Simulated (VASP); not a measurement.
# SnClF (P4/nmm) in VASP: a series of runs, part 2 of 2

VASP 6.6.1. The steps go on from the part before.

## 3. Single point, PBEsol

Input file INCAR:

```
SYSTEM = SnClF
  PREC = Accurate
  ENCUT = 520
  EDIFF = 1E-6
  ISMEAR = 0
  SIGMA = 0.05
  LREAL = .False.
  LASPH = .True.
  NELM = 60
  ALGO = Normal
  ISIF = 2
  LWAVE = .False.
  LCHARG = .False.
  GGA = PS
  NBANDS = 37
```

Input file KPOINTS:

```
regular mesh
0
Gamma
  8 8 4
  0 0 0
```

Input file POSCAR:

```
SnClF
1.0
    3.7370974842      0.0000000000      0.0000000000
    0.0000000000      3.7370974842      0.0000000000
    0.0000000000      0.0000000000      8.1779815220
Sn Cl F
2 2 2
Direct
    0.0000000000      0.5000000000      0.7959391445
    0.5000000000      0.0000000000      0.2040608555
    0.5000000000      0.0000000000      0.6512405411
    0.0000000000      0.5000000000      0.3487594589
    0.5000000000      0.5000000000      0.0000000000
    0.0000000000      0.0000000000      0.0000000000
```

Potentials or basis: VASP PAW PBE potentials, release 64 (Sn_d, Cl, F).

Run with:

```console
> cat potpaw_PBE.64/Sn_d/POTCAR potpaw_PBE.64/Cl/POTCAR potpaw_PBE.64/F/POTCAR > POTCAR
> mpirun -np 1 vasp_std > vasp.out
```

OUTCAR:

```text
SYSTEM = SnClF
   PREC = Accurate
   ENCUT = 520
   EDIFF = 1E-6
   ISMEAR = 0
   LREAL = .False.
   LASPH = .True.
   NELM = 60
   ISIF = 2
   GGA = PS

 ion  position               nearest neighbor table
   1  0.000  0.500  0.796-   5 2.51   6 2.51   6 2.51   5 2.51   3 2.90   3 2.90   3 2.90   3 2.90

   2  0.500  0.000  0.204-   5 2.51   6 2.51   5 2.51   6 2.51   4 2.90   4 2.90   4 2.90   4 2.90

   3  0.500  0.000  0.651-   1 2.90   1 2.90   1 2.90   1 2.90
   4  0.000  0.500  0.349-   2 2.90   2 2.90   2 2.90   2 2.90
   5  0.500  0.500  0.000-   1 2.51   2 2.51   2 2.51   1 2.51
   6  0.000  0.000  0.000-   1 2.51   2 2.51   1 2.51   2 2.51

  LATTYP: Found a simple tetragonal cell.
 ALAT       =     3.7370974842
 C/A-ratio  =     2.1883243765

  Lattice vectors:

 A1 = (   3.7370974842,   0.0000000000,   0.0000000000)
 A2 = (   0.0000000000,   3.7370974842,   0.0000000000)
 A3 = (   0.0000000000,   0.0000000000,   8.1779815220)

Analysis of symmetry for initial positions (statically):
=====================================================================
 Subroutine PRICEL returns:
 Original cell was already a primitive cell.

 Routine SETGRP: Setting up the symmetry group for a
 simple tetragonal supercell.

 Subroutine GETGRP returns: Found 16 space group operations
 (whereof  8 operations were pure point group operations)
 out of a pool of 16 trial point group operations.

The static configuration has the point symmetry D_2d.
 The point group associated with its full space group is D_4h.

Analysis of symmetry for dynamics (positions and initial velocities):
=====================================================================
 Subroutine PRICEL returns:
 Original cell was already a primitive cell.

 Routine SETGRP: Setting up the symmetry group for a
[... 134 lines left out ...]
     AMIX     =   0.40;   BMIX     =  1.00
     AMIX_MAG =   1.60;   BMIX_MAG =  1.00
  volume/ion in A,a.u.               =      19.04       128.46
  Fermi-wavevector in a.u.,A,eV,Ry     =   1.290920  2.439484 22.673746  1.666473
  Thomas-Fermi vector in A             =   2.422721
   LORBIT       =      0    0 simple, 1 ext, 2 COOP (PROOUT), +10 PAW based schemes
   GGA     = PS    functional components
   LHFCALC =     F    Hartree Fock is set to
   AEXX    =    0.0000 exact exchange contribution
   IVDW    =     0    specifies the selected vdW correction
   LEPSILON=     F    determine dielectric tensor
   LRPA    =     F    only Hartree local field effects (RPA)
 non-spin polarized calculation
 Gauss-broadening in eV      SIGMA  =   0.05
  energy-cutoff  :      520.00
  volume of cell :      114.21
 maximum number of plane-waves:      3094
 NGX is ok and might be reduce to    28
   NGX = 13   NGY = 13   NGZ = 31

 number of electron      55.9999997 magnetization

 Free energy of the ion-electron system (eV)
  ---------------------------------------------------
  ext. energy  EPLUGINS =         0.00000000
  ---------------------------------------------------
  free energy    TOTEN  =       -25.81840954 eV

  energy without entropy =      -25.81840954  energy(sigma->0) =      -25.81840954

 E-fermi :   4.7211     XC(G=0): -10.0675

 val. band max:        4.4611500543   @ k =   0.3750   0.0000   0.5000
 cond. band min:       6.6158472106   @ k =   0.0000   0.0000   0.5000
 fundamental gap:      2.1546971563
 Fermi energy:         4.7211104399

 k-point     1 :       0.0000    0.0000    0.0000
  band No.  band energies     occupation
      1     -18.3600      2.00000
      2     -17.6091      2.00000
      3     -16.2464      2.00000
      4     -16.1994      2.00000
      5     -16.1905      2.00000
      6     -16.1811      2.00000
[... 949 lines left out ...]
     36      13.0018      0.00000
     37      13.5622      0.00000

 [... further k-points ...]

------------------------ aborting loop because EDIFF is reached ----------------------------------------

  FORCE on cell =-STRESS in cart. coord.  units (eV):
  Direction    XX          YY          ZZ          XY          YZ          ZX
  --------------------------------------------------------------------------------------
  -------------------------------------------------------------------------------------
  Total        3.0200500      3.0200500     -3.0976030      0.0000000      0.0000000      0.0000000
  in kB       42.3652461     42.3652461    -43.4531601      0.0000000      0.0000000      0.0000000
  external PRESSURE =      13.7591107 kB  Pullay stress =       0.0000000 kB

 VOLUME and BASIS-vectors are now :
 -----------------------------------------------------------------------------
  energy-cutoff  :      520.00
  volume of cell :      114.21
      direct lattice vectors                 reciprocal lattice vectors
     3.737097484  0.000000000  0.000000000     0.267587347  0.000000000  0.000000000
     0.000000000  3.737097484  0.000000000     0.000000000  0.267587347  0.000000000
     0.000000000  0.000000000  8.177981522     0.000000000  0.000000000  0.122279562

 POSITION                                       TOTAL-FORCE (eV/Angst)
 -----------------------------------------------------------------------------------
      0.00000      1.86855      6.50918         0.000000      0.000000      1.037686
      1.86855      0.00000      1.66881        -0.000000      0.000000     -1.037686
      1.86855      0.00000      5.32583        -0.000000     -0.000000     -0.108443
      0.00000      1.86855      2.85215        -0.000000      0.000000      0.108443
      1.86855      1.86855      0.00000        -0.000000     -0.000000      0.000000
      0.00000      0.00000      0.00000        -0.000000      0.000000      0.000000
 -----------------------------------------------------------------------------------
    total drift:                                0.000000      0.000000     -0.000000

  FREE ENERGIE OF THE ION-ELECTRON SYSTEM (eV)
  ---------------------------------------------------
  free  energy   TOTEN  =       -25.8184095444 eV

  energy  without entropy=      -25.8184095444  energy(sigma->0) =      -25.81840954
```

OSZICAR:

```text
N       E                     dE             d eps       ncg     rms          rms(c)
DAV:   1     0.652645154682E+03    0.65265E+03   -0.26509E+04  3619   0.203E+03
DAV:   2     0.799211734426E+02   -0.57272E+03   -0.54852E+03  3521   0.588E+02
DAV:   3    -0.219700699602E+02   -0.10189E+03   -0.98748E+02  3857   0.193E+02
DAV:   4    -0.274883144087E+02   -0.55182E+01   -0.54821E+01  3795   0.487E+01
DAV:   5    -0.276451070586E+02   -0.15679E+00   -0.15674E+00  3998   0.890E+00    0.934E+00
DAV:   6    -0.258673957989E+02    0.17777E+01   -0.58302E+00  4581   0.176E+01    0.472E+00
DAV:   7    -0.258405229139E+02    0.26873E-01   -0.69041E-01  3670   0.421E+00    0.282E+00
DAV:   8    -0.258218418739E+02    0.18681E-01   -0.17167E-01  4048   0.245E+00    0.657E-01
DAV:   9    -0.258176909771E+02    0.41509E-02   -0.22839E-02  4955   0.131E+00    0.250E-01
DAV:  10    -0.258182921795E+02   -0.60120E-03   -0.69881E-03  3965   0.577E-01    0.881E-02
DAV:  11    -0.258183839839E+02   -0.91804E-04   -0.35004E-04  4555   0.141E-01    0.463E-02
DAV:  12    -0.258184102804E+02   -0.26296E-04   -0.73750E-05  4016   0.717E-02    0.104E-02
DAV:  13    -0.258184098272E+02    0.45314E-06   -0.15603E-05  4203   0.225E-02    0.530E-03
DAV:  14    -0.258184095444E+02    0.28277E-06   -0.87876E-07  2269   0.835E-03
   1 F= -.25818410E+02 E0= -.25818410E+02  d E =-.802547E-15
```

stdout:

```text
POSCAR found type information on POSCAR SnClF
 POSCAR found :  3 types and       6 ions
 scaLAPACK will be used
 -----------------------------------------------------------------------------
|                                                                             |
|                                                                             |
|     You enforced a specific xc type in the INCAR file but a different       |
|     I HOPE YOU KNOW WHAT YOU ARE DOING!                                     |
|                                                                             |
 -----------------------------------------------------------------------------

 LDA part: xc-table for (Slater+PW92), standard interpolation
 POSCAR, INCAR and KPOINTS ok, starting setup
 FFT: planning ... GRIDC
 FFT: planning ... GRID_SOFT
 FFT: planning ... GRID
 WAVECAR not read
 entering main loop
```

Run time: 59 s. Hardware: 1 thread of Intel Xeon 6975P-C (Granite Rapids), shared host; peak memory 0.31 GiB.

What came out:

```
Free energy            : -25.8184 eV
Pressure               : 1.4 GPa
Largest force          : 1.038 eV/Å
Band gap on the k mesh : 2.15 eV (least direct gap 2.75 eV)
```

Forces in eV/Å, atoms in the order of the input:
```
Sn   0.000  0.000  1.038
Sn   0.000  0.000 -1.038
Cl   0.000  0.000 -0.108
Cl   0.000  0.000  0.108
F    0.000  0.000  0.000
F    0.000  0.000  0.000
```

Stress tensor (GPa, compression positive):
```
 4.24  0.00  0.00
 0.00  4.24  0.00
 0.00  0.00 -4.35
```

Levels at points of the mesh, in eV from the valence-band top:
| k point | band 26 | band 27 | band 28 | band 29 | band 30 | band 31 |
| --- | --- | --- | --- | --- | --- | --- |
| (0.00, 0.00, 0.00) | -2.55 | -2.55 | -0.76 | 2.76 | 3.93 | 5.64 |
| (0.50, 0.00, 0.00) | -2.28 | -0.18 | -0.18 | 2.97 | 2.97 | 4.77 |
| (0.50, 0.50, 0.00) | -2.64 | -2.04 | -2.04 | 3.12 | 3.12 | 4.40 |
| (0.00, 0.00, 0.50) | -2.43 | -2.04 | -0.91 | 2.15 | 4.22 | 5.61 |
| (0.50, 0.00, 0.50) | -2.28 | -0.27 | -0.27 | 2.91 | 2.91 | 4.78 |
| (0.50, 0.50, 0.50) | -2.64 | -2.50 | -2.50 | 3.65 | 3.65 | 4.45 |

Caveat: the stress differs along the axes, from -4 to 4 GPa; the PAW data sets were made with another functional, which shifts forces and pressure a little; spin-orbit coupling is left out, which moves the levels of the heavy elements.
